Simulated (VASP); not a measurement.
# YIn (Pm-3m) in VASP: single point with PBEsol

Aim: the single point of YIn with PBEsol.

Everything below comes from runs of VASP 6.6.1. Logs are shortened: lines on timing, memory, paths and dates and some standing lists are left out, and cuts for length are marked.

## 1. The cell of the first run

The structure is cubic, space group Pm-3m (No. 221). The conventional cell has a = 3.810 Å, b = 3.810 Å, c = 3.810 Å, α = 90.00°, β = 90.00°, γ = 90.00°. Within 4.3 Å of Y (site symmetry m-3m) lie 8 In at 3.30 Å and 6 Y at 3.81 Å. Within 4.3 Å of In (site symmetry m-3m) lie 8 Y at 3.30 Å and 6 In at 3.81 Å.

## 2. Single point, PBEsol

File INCAR:

```
ALGO     = Normal         # electronic algorithm
EDIFF    = 1E-7           # SCF threshold, eV
ENCUT    = 520            # plane-wave cutoff, eV
GGA      = PS             # functional
ISIF     = 2              # what is computed and relaxed
ISMEAR   = 0              # smearing method
LASPH    = T              # aspherical terms in the spheres
LCHARG   = F              # write CHGCAR
LREAL    = F              # projectors in reciprocal space
LWAVE    = F              # write WAVECAR
NBANDS   = 19             # bands
NELM     = 60             # most SCF steps
PREC     = Accurate       # precision mode
SIGMA    = 0.15           # smearing width, eV
```

File KPOINTS:

```
k-points
0
Gamma
  12 12 12
```

File POSCAR:

```
YIn
1.0
    3.8100000000      0.0000000000      0.0000000000
    0.0000000000      3.8100000000      0.0000000000
    0.0000000000      0.0000000000      3.8100000000
Y In
1 1
Direct
    0.5000000000      0.5000000000      0.5000000000
    0.0000000000      0.0000000000      0.0000000000
```

Potentials or basis: VASP PAW PBE potentials, release 64 (Y_sv, In_d).

Started as:

```bash
$ cat potpaw_PBE.64/Y_sv/POTCAR potpaw_PBE.64/In_d/POTCAR > POTCAR
$ mpirun -np 1 vasp_std > vasp.out
```

OUTCAR:

```text
EDIFF = 1E-7
   ENCUT = 520
   GGA = PS
   ISIF = 2
   ISMEAR = 0
   LASPH = T
   LREAL = F
   NELM = 60
   PREC = Accurate

 ion  position               nearest neighbor table
   1  0.500  0.500  0.500-   2 3.30   2 3.30   2 3.30   2 3.30   2 3.30   2 3.30   2 3.30   2 3.30

   2  0.000  0.000  0.000-   1 3.30   1 3.30   1 3.30   1 3.30   1 3.30   1 3.30   1 3.30   1 3.30

  LATTYP: Found a simple cubic cell.
 ALAT       =     3.8100000000

  Lattice vectors:

 A1 = (   3.8100000000,   0.0000000000,   0.0000000000)
 A2 = (   0.0000000000,   3.8100000000,   0.0000000000)
 A3 = (   0.0000000000,   0.0000000000,   3.8100000000)

Analysis of symmetry for initial positions (statically):
=====================================================================
 Subroutine PRICEL returns:
 Original cell was already a primitive cell.

 Routine SETGRP: Setting up the symmetry group for a
 simple cubic supercell.

 Subroutine GETGRP returns: Found 48 space group operations
 (whereof 48 operations were pure point group operations)
 out of a pool of 48 trial point group operations.

The static configuration has the point symmetry O_h .

Analysis of symmetry for dynamics (positions and initial velocities):
=====================================================================
 Subroutine PRICEL returns:
 Original cell was already a primitive cell.

 Routine SETGRP: Setting up the symmetry group for a
 simple cubic supercell.

 Subroutine GETGRP returns: Found 48 space group operations
 (whereof 48 operations were pure point group operations)
 out of a pool of 48 trial point group operations.

The dynamic configuration has the point symmetry O_h .

 Subroutine INISYM returns: Found 48 space group operations
 (whereof 48 operations are pure point group operations),
 and found     1 'primitive' translations

----------------------------------------------------------------------------------------

                                     Primitive cell

  volume of cell :      55.3063

  direct lattice vectors                    reciprocal lattice vectors
     3.810000000  0.000000000  0.000000000     0.262467192  0.000000000  0.000000000
     0.000000000  3.810000000  0.000000000     0.000000000  0.262467192  0.000000000
     0.000000000  0.000000000  3.810000000     0.000000000  0.000000000  0.262467192

  length of vectors
     3.810000000  3.810000000  3.810000000     0.262467192  0.262467192  0.262467192

  position of ions in fractional coordinates (direct lattice)
     0.500000000  0.500000000  0.500000000
     0.000000000  0.000000000  0.000000000

  ion indices of the primitive-cell ions
   primitive index   ion index
                 1           1
                 2           2

----------------------------------------------------------------------------------------

 KPOINTS: k-points

Automatic generation of k-mesh.
 Grid dimensions read from file:
 generate k-points for:   12   12   12

 Generating k-lattice:

  Cartesian coordinates                     Fractional coordinates (reciprocal lattice)
     0.021872266  0.000000000  0.000000000     0.083333333  0.000000000  0.000000000
     0.000000000  0.021872266  0.000000000     0.000000000  0.083333333  0.000000000
     0.000000000  0.000000000  0.021872266     0.000000000  0.000000000  0.083333333

  Length of vectors
     0.021872266  0.021872266  0.021872266

  Shift w.r.t. Gamma in fractional coordinates (k-lattice)
     0.000000000  0.000000000  0.000000000

 Subroutine IBZKPT returns following result:
 ===========================================

 Found     84 irreducible k-points:

 Following reciprocal coordinates:
            Coordinates               Weight
  0.000000  0.000000  0.000000      1.000000
  0.083333  0.000000  0.000000      6.000000
  0.166667  0.000000  0.000000      6.000000
  0.250000  0.000000  0.000000      6.000000
  0.333333  0.000000  0.000000      6.000000
  0.416667  0.000000  0.000000      6.000000
[... 16 lines left out ...]
  0.333333  0.333333  0.000000     12.000000
  0.416667  0.333333  0.000000     24.000000
 [... further k-points ...]
   k-points           NKPTS =     84   k-points in BZ     NKDIM =     84   number of bands    NBANDS=     19
   number of dos      NEDOS =    301   number of ions     NIONS =      2
   total plane-waves  NPLWV =  21952
   dimension x,y,z NGX =    28 NGY =   28 NGZ =   28
   dimension x,y,z NGXF=    56 NGYF=   56 NGZF=   56
   ions per type =               1   1
   NGX,Y,Z   is equivalent  to a cutoff of  12.22, 12.22, 12.22 a.u.
   NGXF,Y,Z  is equivalent  to a cutoff of  24.44, 24.44, 24.44 a.u.
 SYSTEM =  unknown system
   PREC   = accura    normal or accurate (medium, high low for compatibility)
   ISTART =      0    job   : 0-new  1-cont  2-samecut
   ICHARG =      2    charge: 1-file 2-atom 10-const
   ISPIN  =      1    spin polarized calculation?
   LNONCOLLINEAR =      F non collinear calculations
   LSORBIT =      F    spin-orbit coupling
   LASPH  =      T    aspherical Exc in radial PAW
   ENCUT  =  520.0 eV  38.22 Ry    6.18 a.u.   7.08  7.08  7.08*2*pi/ulx,y,z
   NELM   =     60;   NELMIN=  2; NELMDL= -5     # of ELM steps
   EDIFF  = 0.1E-06   stopping-criterion for ELM
   LREAL  =      F    real-space projection
   EDIFFG = 0.1E-05   stopping-criterion for IOM
   NSW    =      0    number of steps for IOM
   IBRION =     -1    ionic relax: 0-MD 1-quasi-New 2-CG
   NFREE  =      0    steps in history (QN), initial steepest desc. (CG)
   ISIF   =      2    stress and relaxation
   ISYM   =      2    0-nonsym 1-usesym 2-fastsym
   POTIM  = 0.5000    time-step for ionic-motion
   TEBEG  =    0.0;   TEEND  =   0.0 temperature during run
   PSTRESS=    0.0 pullay stress
   NELECT =      24.0000    total number of electrons
   NUPDOWN=      -1.0000    fix difference up-down
   EMIN   =  10.00;   EMAX   =-10.00  energy-range for DOS
   EFERMI =   0.00;   METHOD = LEGACY
   ISMEAR =     0;   SIGMA  =   0.15  broadening in eV -4-tet -1-fermi 0-gaus
   EFERMI_NEDOS =   21; number of points for ismear=-14 and -15
   IALGO  =     38    algorithm
   IMIX   =      4    mixing-type and parameters
     AMIX     =   0.40;   BMIX     =  1.00
     AMIX_MAG =   1.60;   BMIX_MAG =  1.00
  volume/ion in A,a.u.               =      27.65       186.61
  Fermi-wavevector in a.u.,A,eV,Ry     =   1.239425  2.342174 20.900922  1.536174
  Thomas-Fermi vector in A             =   2.373909
   LORBIT       =      0    0 simple, 1 ext, 2 COOP (PROOUT), +10 PAW based schemes
   GGA     = PS    functional components
   LHFCALC =     F    Hartree Fock is set to
   AEXX    =    0.0000 exact exchange contribution
   IVDW    =     0    specifies the selected vdW correction
   LEPSILON=     F    determine dielectric tensor
   LRPA    =     F    only Hartree local field effects (RPA)
 non-spin polarized calculation
 Gauss-broadening in eV      SIGMA  =   0.15
  energy-cutoff  :      520.00
  volume of cell :       55.31
 maximum number of plane-waves:      1504
   NGX = 15   NGY = 15   NGZ = 15

 number of electron      23.9999988 magnetization

 Free energy of the ion-electron system (eV)
  ---------------------------------------------------
  ext. energy  EPLUGINS =         0.00000000
  ---------------------------------------------------
  free energy    TOTEN  =       -10.85833154 eV

  energy without entropy =      -10.84459061  energy(sigma->0) =      -10.85146107

 E-fermi :   5.5222     XC(G=0): -10.2057

 val. band max:        5.5105954062   @ k =   0.3333   0.0833   0.0000
 cond. band min:       5.5285145950   @ k =   0.5000   0.4167   0.0833
 fundamental gap:      0.0179191887
 Fermi energy:         5.5221770163

 k-point     1 :       0.0000    0.0000    0.0000
  band No.  band energies     occupation
      1     -37.5015      2.00000
      2     -17.4337      2.00000
      3     -17.4337      2.00000
      4     -17.4337      2.00000
      5      -8.7752      2.00000
      6      -8.7752      2.00000
[... 11 lines left out ...]
     18       8.8233      0.00000
     19      11.5787      0.00000

 k-point     2 :       0.0833    0.0000    0.0000
  band No.  band energies     occupation
      1     -37.5008      2.00000
      2     -17.4465      2.00000
      3     -17.4328      2.00000
      4     -17.4328      2.00000
      5      -8.7744      2.00000
      6      -8.7673      2.00000
[... 11 lines left out ...]
     18       9.3747      0.00000
     19      12.0103      0.00000

 k-point     3 :       0.1667    0.0000    0.0000
  band No.  band energies     occupation
      1     -37.4989      2.00000
      2     -17.4813      2.00000
      3     -17.4303      2.00000
      4     -17.4303      2.00000
      5      -8.7721      2.00000
      6      -8.7457      2.00000
[... 11 lines left out ...]
     18      10.1544      0.00000
     19      12.7398      0.00000

 k-point     4 :       0.2500    0.0000    0.0000
  band No.  band energies     occupation
      1     -37.4963      2.00000
      2     -17.5283      2.00000
      3     -17.4270      2.00000
      4     -17.4270      2.00000
      5      -8.7690      2.00000
      6      -8.7162      2.00000
[... 11 lines left out ...]
     18      10.9978      0.00000
     19      13.2058      0.00000

 k-point     5 :       0.3333    0.0000    0.0000
  band No.  band energies     occupation
      1     -37.4937      2.00000
      2     -17.5748      2.00000
      3     -17.4237      2.00000
      4     -17.4237      2.00000
      5      -8.7659      2.00000
      6      -8.7153      2.00000
[... 11 lines left out ...]
     18      11.9034      0.00000
     19      12.5415      0.00000

 k-point     6 :       0.4167    0.0000    0.0000
  band No.  band energies     occupation
      1     -37.4918      2.00000
      2     -17.6084      2.00000
      3     -17.4212      2.00000
      4     -17.4212      2.00000
      5      -8.7637      2.00000
      6      -8.7190      2.00000
[... 11 lines left out ...]
     18      12.8778      0.00000
     19      12.8889      0.00000

 k-point     7 :       0.5000    0.0000    0.0000
  band No.  band energies     occupation
      1     -37.4911      2.00000
      2     -17.6207      2.00000
      3     -17.4203      2.00000
      4     -17.4203      2.00000
      5      -8.7628      2.00000
      6      -8.7203      2.00000
[... 11 lines left out ...]
     18      12.6250      0.00000
     19      13.8447      0.00000

 k-point     8 :       0.0833    0.0833    0.0000
  band No.  band energies     occupation
      1     -37.5001      2.00000
      2     -17.4466      2.00000
      3     -17.4444      2.00000
      4     -17.4319      2.00000
      5      -8.7701      2.00000
      6      -8.7629      2.00000
[... 256 lines left out ...]
 k-point    20 :       0.3333    0.2500    0.0000
  band No.  band energies     occupation
      1     -37.4886      2.00000
      2     -17.5620      2.00000
      3     -17.5116      2.00000
      4     -17.4148      2.00000
      5      -8.7448      2.00000
      6      -8.7344      2.00000
[... 11 lines left out ...]
     18      12.2209      0.00000
     19      12.4193      0.00000

 k-point    21 :       0.4167    0.2500    0.0000
  band No.  band energies     occupation
      1     -37.4868      2.00000
      2     -17.5940      2.00000
      3     -17.5078      2.00000
      4     -17.4118      2.00000
      5      -8.7530      2.00000
      6      -8.7314      2.00000
[... 11 lines left out ...]
     18      11.7524      0.00000
     19      12.3102      0.00000

 k-point    22 :       0.5000    0.2500    0.0000
  band No.  band energies     occupation
      1     -37.4861      2.00000
      2     -17.6057      2.00000
      3     -17.5063      2.00000
      4     -17.4107      2.00000
      5      -8.7559      2.00000
      6      -8.7305      2.00000
[... 11 lines left out ...]
     18      11.1781      0.00000
     19      12.3241      0.00000

 k-point    23 :       0.3333    0.3333    0.0000
  band No.  band energies     occupation
      1     -37.4861      2.00000
      2     -17.5585      2.00000
      3     -17.5520      2.00000
      4     -17.4103      2.00000
      5      -8.7592      2.00000
      6      -8.7295      2.00000
[... 11 lines left out ...]
     18      11.7654      0.00000
     19      11.9843      0.00000

 k-point    24 :       0.4167    0.3333    0.0000
  band No.  band energies     occupation
      1     -37.4842      2.00000
      2     -17.5868      2.00000
      3     -17.5504      2.00000
      4     -17.4071      2.00000
      5      -8.7695      2.00000
      6      -8.7333      2.00000
[... 11 lines left out ...]
     18      11.1869      0.00000
     19      11.6996      0.00000

 [... further k-points ...]

------------------------ aborting loop because EDIFF is reached ----------------------------------------

  FORCE on cell =-STRESS in cart. coord.  units (eV):
  Direction    XX          YY          ZZ          XY          YZ          ZX
  --------------------------------------------------------------------------------------
  -------------------------------------------------------------------------------------
  Total       -1.5267830     -1.5267830     -1.5267830     -0.0000000      0.0000000     -0.0000000
  in kB      -44.2295950    -44.2295950    -44.2295950     -0.0000000      0.0000000     -0.0000000
  external PRESSURE =     -44.2295950 kB  Pullay stress =       0.0000000 kB

 VOLUME and BASIS-vectors are now :
 -----------------------------------------------------------------------------
  energy-cutoff  :      520.00
  volume of cell :       55.31
      direct lattice vectors                 reciprocal lattice vectors
     3.810000000  0.000000000  0.000000000     0.262467192  0.000000000  0.000000000
     0.000000000  3.810000000  0.000000000     0.000000000  0.262467192  0.000000000
     0.000000000  0.000000000  3.810000000     0.000000000  0.000000000  0.262467192

 POSITION                                       TOTAL-FORCE (eV/Angst)
 -----------------------------------------------------------------------------------
      1.90500      1.90500      1.90500         0.000000      0.000000      0.000000
      0.00000      0.00000      0.00000         0.000000      0.000000      0.000000
 -----------------------------------------------------------------------------------
    total drift:                               -0.000000      0.000000      0.000000

  FREE ENERGIE OF THE ION-ELECTRON SYSTEM (eV)
  ---------------------------------------------------
  free  energy   TOTEN  =       -10.8583315358 eV

  energy  without entropy=      -10.8445906088  energy(sigma->0) =      -10.85146107
```

Wall time 44 s (1 thread of Intel Xeon Platinum 8488C (Sapphire Rapids), shared host); peak memory 0.24 GiB.

What came out:

- Free energy: -10.8583 eV
- Pressure: -4.4 GPa
- Band gap on the k mesh: zero (band 12 reaches 5.78 eV, above the bottom of band 13 at 3.15 eV)

Caveat: the PAW data sets were made with another functional, which shifts forces and pressure a little; spin-orbit coupling is left out, which moves the levels of the heavy elements.
